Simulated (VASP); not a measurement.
# Nb2SnC (P6_3/mmc) in VASP: relaxation of shape and atoms at fixed volume with PBEsol

Aim: the relaxation of shape and atoms at fixed volume of Nb2SnC with PBEsol.

Everything below comes from runs of VASP 6.6.1. Logs are shortened: lines on timing, memory, paths and dates and some standing lists are left out, and cuts for length are marked.

## Step 1: The cell of the first run

It takes space group P6_3/mmc (No. 194, hexagonal). The conventional cell has a = 3.264 Å, b = 3.264 Å, c = 13.884 Å, α = 90.00°, β = 90.00°, γ = 120.00°. Within 3.0 Å of Nb (site symmetry 3m) lie 3 C at 2.21 Å and 3 Nb at 2.97 Å and 3 Sn at 2.99 Å. Within 4.0 Å of Sn (site symmetry -6m2) lie 6 Nb at 2.99 Å and 6 Sn at 3.26 Å and 6 C at 3.95 Å. Within 2.9 Å of C (site symmetry -3m) lie 6 Nb at 2.21 Å.

## Step 2: Relaxation of shape and atoms at fixed volume, PBEsol (16.01 Å³/atom)

The input, INCAR:

```
SYSTEM = Nb2SnC
PREC = Accurate
ENCUT = 600
EDIFF = 1E-6
ISMEAR = 0
SIGMA = 0.1
LREAL = .False.
LASPH = .True.
NELM = 100
ALGO = Normal
ISIF = 4
LWAVE = .False.
LCHARG = .False.
GGA = PS
IBRION = 2
NSW = 50
EDIFFG = -0.01
```

The input, KPOINTS:

```
regular mesh
0
Gamma
  12 12 4
  0 0 0
```

The input, POSCAR:

```
Nb2SnC
1.0
    3.2642027311      0.0000000000      0.0000000000
   -1.6321013655      2.8268824882      0.0000000000
    0.0000000000      0.0000000000     13.8844639775
Nb Sn C
4 2 2
Direct
    0.3333333333      0.6666666667      0.0828040595
    0.3333333333      0.6666666667      0.4171959405
    0.6666666667      0.3333333333      0.5828040595
    0.6666666667      0.3333333333      0.9171959405
    0.3333333333      0.6666666667      0.7500000000
    0.6666666667      0.3333333333      0.2500000000
    0.0000000000      0.0000000000      0.0000000000
    0.0000000000      0.0000000000      0.5000000000
```

Potentials or basis: VASP PAW PBE potentials, release 64 (Nb_sv, Sn_d, C).

The run is started by

```console
$ cat potpaw_PBE.64/Nb_sv/POTCAR potpaw_PBE.64/Sn_d/POTCAR potpaw_PBE.64/C/POTCAR > POTCAR
$ mpirun -np 1 vasp_std > vasp.out
```

OUTCAR:

```text
SYSTEM = Nb2SnC
   PREC = Accurate
   ENCUT = 600
   EDIFF = 1E-6
   ISMEAR = 0
   LREAL = .False.
   LASPH = .True.
   NELM = 100
   ISIF = 4
   GGA = PS
   IBRION = 2
   NSW = 50
   EDIFFG = -0.01

 ion  position               nearest neighbor table
   1  0.333  0.667  0.083-   7 2.21   7 2.21   7 2.21   4 2.97   4 2.97   4 2.97   6 2.99   6 2.99
                             6 2.99
   2  0.333  0.667  0.417-   8 2.21   8 2.21   8 2.21   3 2.97   3 2.97   3 2.97   6 2.99   6 2.99
                             6 2.99
   3  0.667  0.333  0.583-   8 2.21   8 2.21   8 2.21   2 2.97   2 2.97   2 2.97   5 2.99   5 2.99
                             5 2.99
   4  0.667  0.333  0.917-   7 2.21   7 2.21   7 2.21   1 2.97   1 2.97   1 2.97   5 2.99   5 2.99
                             5 2.99
   5  0.333  0.667  0.750-   3 2.99   4 2.99   3 2.99   4 2.99   3 2.99   4 2.99
   6  0.667  0.333  0.250-   1 2.99   2 2.99   1 2.99   2 2.99   1 2.99   2 2.99
   7  0.000  0.000  0.000-   1 2.21   4 2.21   1 2.21   4 2.21   4 2.21   1 2.21
   8  0.000  0.000  0.500-   2 2.21   3 2.21   2 2.21   3 2.21   3 2.21   2 2.21

  LATTYP: Found a hexagonal cell.
 ALAT       =     3.2642027311
 C/A-ratio  =     4.2535544270

  Lattice vectors:

 A1 = (   3.2642027311,   0.0000000000,   0.0000000000)
 A2 = (  -1.6321013655,   2.8268824882,   0.0000000000)
 A3 = (   0.0000000000,   0.0000000000,  13.8844639775)

Analysis of symmetry for initial positions (statically):
=====================================================================
 Subroutine PRICEL returns:
 Original cell was already a primitive cell.

 Routine SETGRP: Setting up the symmetry group for a
 hexagonal supercell.

 Subroutine GETGRP returns: Found 24 space group operations
 (whereof 12 operations were pure point group operations)
 out of a pool of 24 trial point group operations.

The static configuration has the point symmetry D_3d.
 The point group associated with its full space group is D_6h.

Analysis of symmetry for dynamics (positions and initial velocities):
=====================================================================
 Subroutine PRICEL returns:
 Original cell was already a primitive cell.

 Routine SETGRP: Setting up the symmetry group for a
 hexagonal supercell.

 Subroutine GETGRP returns: Found 24 space group operations
 (whereof 12 operations were pure point group operations)
 out of a pool of 24 trial point group operations.

The dynamic configuration has the point symmetry D_3d.
 The point group associated with its full space group is D_6h.

 Subroutine INISYM returns: Found 24 space group operations
 (whereof 12 operations are pure point group operations),
 and found     1 'primitive' translations

----------------------------------------------------------------------------------------

                                     Primitive cell

  volume of cell :     128.1191

  direct lattice vectors                    reciprocal lattice vectors
     3.264202731  0.000000000  0.000000000     0.306353521  0.176873288  0.000000000
    -1.632101366  2.826882488  0.000000000     0.000000000  0.353746576  0.000000000
     0.000000000  0.000000000 13.884463977     0.000000000  0.000000000  0.072022946

  length of vectors
     3.264202731  3.264202731 13.884463977     0.353746576  0.353746576  0.072022946

  position of ions in fractional coordinates (direct lattice)
     0.333333333  0.666666667  0.082804059
     0.333333333  0.666666667  0.417195941
     0.666666667  0.333333333  0.582804059
     0.666666667  0.333333333  0.917195941
     0.333333333  0.666666667  0.750000000
     0.666666667  0.333333333  0.250000000
     0.000000000  0.000000000  0.000000000
[... 102 lines left out ...]
   IMIX   =      4    mixing-type and parameters
     AMIX     =   0.40;   BMIX     =  1.00
     AMIX_MAG =   1.60;   BMIX_MAG =  1.00
  volume/ion in A,a.u.               =      16.01       108.07
  Fermi-wavevector in a.u.,A,eV,Ry     =   1.444434  2.729585 28.387056  2.086390
  Thomas-Fermi vector in A             =   2.562729
   LORBIT       =      0    0 simple, 1 ext, 2 COOP (PROOUT), +10 PAW based schemes
   GGA     = PS    functional components
   LHFCALC =     F    Hartree Fock is set to
   AEXX    =    0.0000 exact exchange contribution
   IVDW    =     0    specifies the selected vdW correction
   LEPSILON=     F    determine dielectric tensor
   LRPA    =     F    only Hartree local field effects (RPA)
 conjugate gradient relaxation of ions
 non-spin polarized calculation
 Gauss-broadening in eV      SIGMA  =   0.10
  energy-cutoff  :      600.00
  volume of cell :      128.12
 maximum number of plane-waves:      4328
 NGX is ok and might be reduce to    28
   NGX = 13   NGY = 13   NGZ = 55

--------------------------------------- Ionic step        1  -------------------------------------------

 number of electron      87.9999999 magnetization

 Free energy of the ion-electron system (eV)
  ---------------------------------------------------
  ext. energy  EPLUGINS =         0.00000000
  ---------------------------------------------------
  free energy    TOTEN  =       -75.77000692 eV

  energy without entropy =      -75.74778456  energy(sigma->0) =      -75.75889574

------------------------ aborting loop because EDIFF is reached ----------------------------------------

  FORCE on cell =-STRESS in cart. coord.  units (eV):
  Direction    XX          YY          ZZ          XY          YZ          ZX
  --------------------------------------------------------------------------------------
  -------------------------------------------------------------------------------------
  Total       -4.6326225     -4.6326225     -4.8851535     -0.0000000     -0.0000000      0.0000000
  in kB      -57.9326641    -57.9326641    -61.0906570     -0.0000000     -0.0000000      0.0000000
  external PRESSURE =     -58.9853284 kB  Pullay stress =       0.0000000 kB

 VOLUME and BASIS-vectors are now :
 -----------------------------------------------------------------------------
  energy-cutoff  :      600.00
  volume of cell :      128.12
      direct lattice vectors                 reciprocal lattice vectors
     3.264202731  0.000000000  0.000000000     0.306353521  0.176873288  0.000000000
    -1.632101366  2.826882488  0.000000000     0.000000000  0.353746576  0.000000000
     0.000000000  0.000000000 13.884463977     0.000000000  0.000000000  0.072022946

 POSITION                                       TOTAL-FORCE (eV/Angst)
 -----------------------------------------------------------------------------------
     -0.00000      1.88459      1.14969         0.000000     -0.000000     -0.343697
     -0.00000      1.88459      5.79254        -0.000000      0.000000      0.343697
      1.63210      0.94229      8.09192        -0.000000      0.000000     -0.343697
      1.63210      0.94229     12.73477        -0.000000     -0.000000      0.343697
     -0.00000      1.88459     10.41335        -0.000000      0.000000     -0.000000
      1.63210      0.94229      3.47112         0.000000     -0.000000     -0.000000
      0.00000      0.00000      0.00000         0.000000      0.000000     -0.000000
      0.00000      0.00000      6.94223         0.000000      0.000000     -0.000000
 -----------------------------------------------------------------------------------
    total drift:                               -0.000000      0.000000     -0.000000

  FREE ENERGIE OF THE ION-ELECTRON SYSTEM (eV)
  ---------------------------------------------------
  free  energy   TOTEN  =       -75.7700069189 eV

  energy  without entropy=      -75.7477845628  energy(sigma->0) =      -75.75889574

--------------------------------------- Ionic step        2  -------------------------------------------

 number of electron      88.0000000 magnetization

 Free energy of the ion-electron system (eV)
  ---------------------------------------------------
  ext. energy  EPLUGINS =         0.00000000
  ---------------------------------------------------
  free energy    TOTEN  =       -75.78176956 eV

  energy without entropy =      -75.76127959  energy(sigma->0) =      -75.77152458

 E-fermi :  11.2281     XC(G=0): -12.2893

 val. band max:       11.1826529279   @ k =   0.2500   0.0000   0.2500
 cond. band min:      11.2358908567   @ k =   0.0833   0.0833   0.2500
 fundamental gap:      0.0532379288
 Fermi energy:        11.2281001690

 k-point     1 :       0.0000    0.0000    0.0000
  band No.  band energies     occupation
      1     -43.9909      2.00000
      2     -43.9908      2.00000
      3     -43.8698      2.00000
      4     -43.8697      2.00000
      5     -20.4793      2.00000
      6     -20.4728      2.00000
[... 1309 lines left out ...]
     51      13.1979      0.00000
     52      13.5849      0.00000

 [... further k-points ...]

------------------------ aborting loop because EDIFF is reached ----------------------------------------

  FORCE on cell =-STRESS in cart. coord.  units (eV):
  Direction    XX          YY          ZZ          XY          YZ          ZX
  --------------------------------------------------------------------------------------
  -------------------------------------------------------------------------------------
  Total       -3.9701158     -3.9701158     -3.9266604     -0.0000000     -0.0000000      0.0000000
  in kB      -49.6477711    -49.6477711    -49.1043450     -0.0000000     -0.0000000      0.0000000
  external PRESSURE =     -49.4666291 kB  Pullay stress =       0.0000000 kB

 VOLUME and BASIS-vectors are now :
 -----------------------------------------------------------------------------
  energy-cutoff  :      600.00
  volume of cell :      128.12
      direct lattice vectors                 reciprocal lattice vectors
     3.265860531 -0.000000000  0.000000000     0.306198011  0.176783504  0.000000000
    -1.632930266  2.828318185  0.000000000     0.000000000  0.353567009  0.000000000
     0.000000000 -0.000000000 13.870371626    -0.000000000 -0.000000000  0.072096122

 POSITION                                       TOTAL-FORCE (eV/Angst)
 -----------------------------------------------------------------------------------
     -0.00000      1.88555      1.13196        -0.000000      0.000000     -0.001238
     -0.00000      1.88555      5.80323         0.000000     -0.000000      0.001238
      1.63293      0.94277      8.06714        -0.000000      0.000000     -0.001238
      1.63293      0.94277     12.73841         0.000000     -0.000000      0.001238
     -0.00000      1.88555     10.40278        -0.000000      0.000000      0.000000
      1.63293      0.94277      3.46759         0.000000      0.000000      0.000000
      0.00000     -0.00000     13.87037         0.000000      0.000000      0.000000
      0.00000     -0.00000      6.93519         0.000000      0.000000      0.000000
 -----------------------------------------------------------------------------------
    total drift:                               -0.000000      0.000000     -0.000000

  FREE ENERGIE OF THE ION-ELECTRON SYSTEM (eV)
  ---------------------------------------------------
  free  energy   TOTEN  =       -75.7817695642 eV

  energy  without entropy=      -75.7612795906  energy(sigma->0) =      -75.77152458

 reached required accuracy - stopping structural energy minimisation
```

It took 13 min on 1 thread of AMD EPYC 9R14 (Zen 4), shared host; peak memory 0.52 GiB.

What came out:

| Quantity | Value |
| --- | --- |
| Free energy | -75.7818 eV |
| Energy gained by relaxing | 1.5 meV/atom |
| Ionic steps | 2 |
| Pressure after relaxing | -4.9 GPa |
| Band gap on the k mesh | zero (bands 44 and 45 overlap by 1.73 eV) |

The path:
```tsv
step	energy change (eV)	largest force (eV/Å)	pressure (GPa)	volume (Å³)
1	0.0000	0.3437	-5.90	128.12
2	-0.0118	0.0012	-4.95	128.12
```

Final structure:
```xyz
8
Lattice="3.2659 0.0000 0.0000 -1.6329 2.8283 0.0000 0.0000 0.0000 13.8704" Properties=species:S:1:pos:R:3 pbc="T T T"
Nb    0.0000    1.8855    1.1320
Nb    0.0000    1.8855    5.8032
Nb    1.6329    0.9428    8.0671
Nb    1.6329    0.9428   12.7384
Sn    0.0000    1.8855   10.4028
Sn    1.6329    0.9428    3.4676
C     0.0000    0.0000   13.8704
C     0.0000    0.0000    6.9352
```

Caveat: the PAW data sets were made with another functional, which shifts forces and pressure a little; spin-orbit coupling is left out, which moves the levels of the heavy elements.

The gap in the log of VASP goes by the Fermi energy; the results here count the filled bands.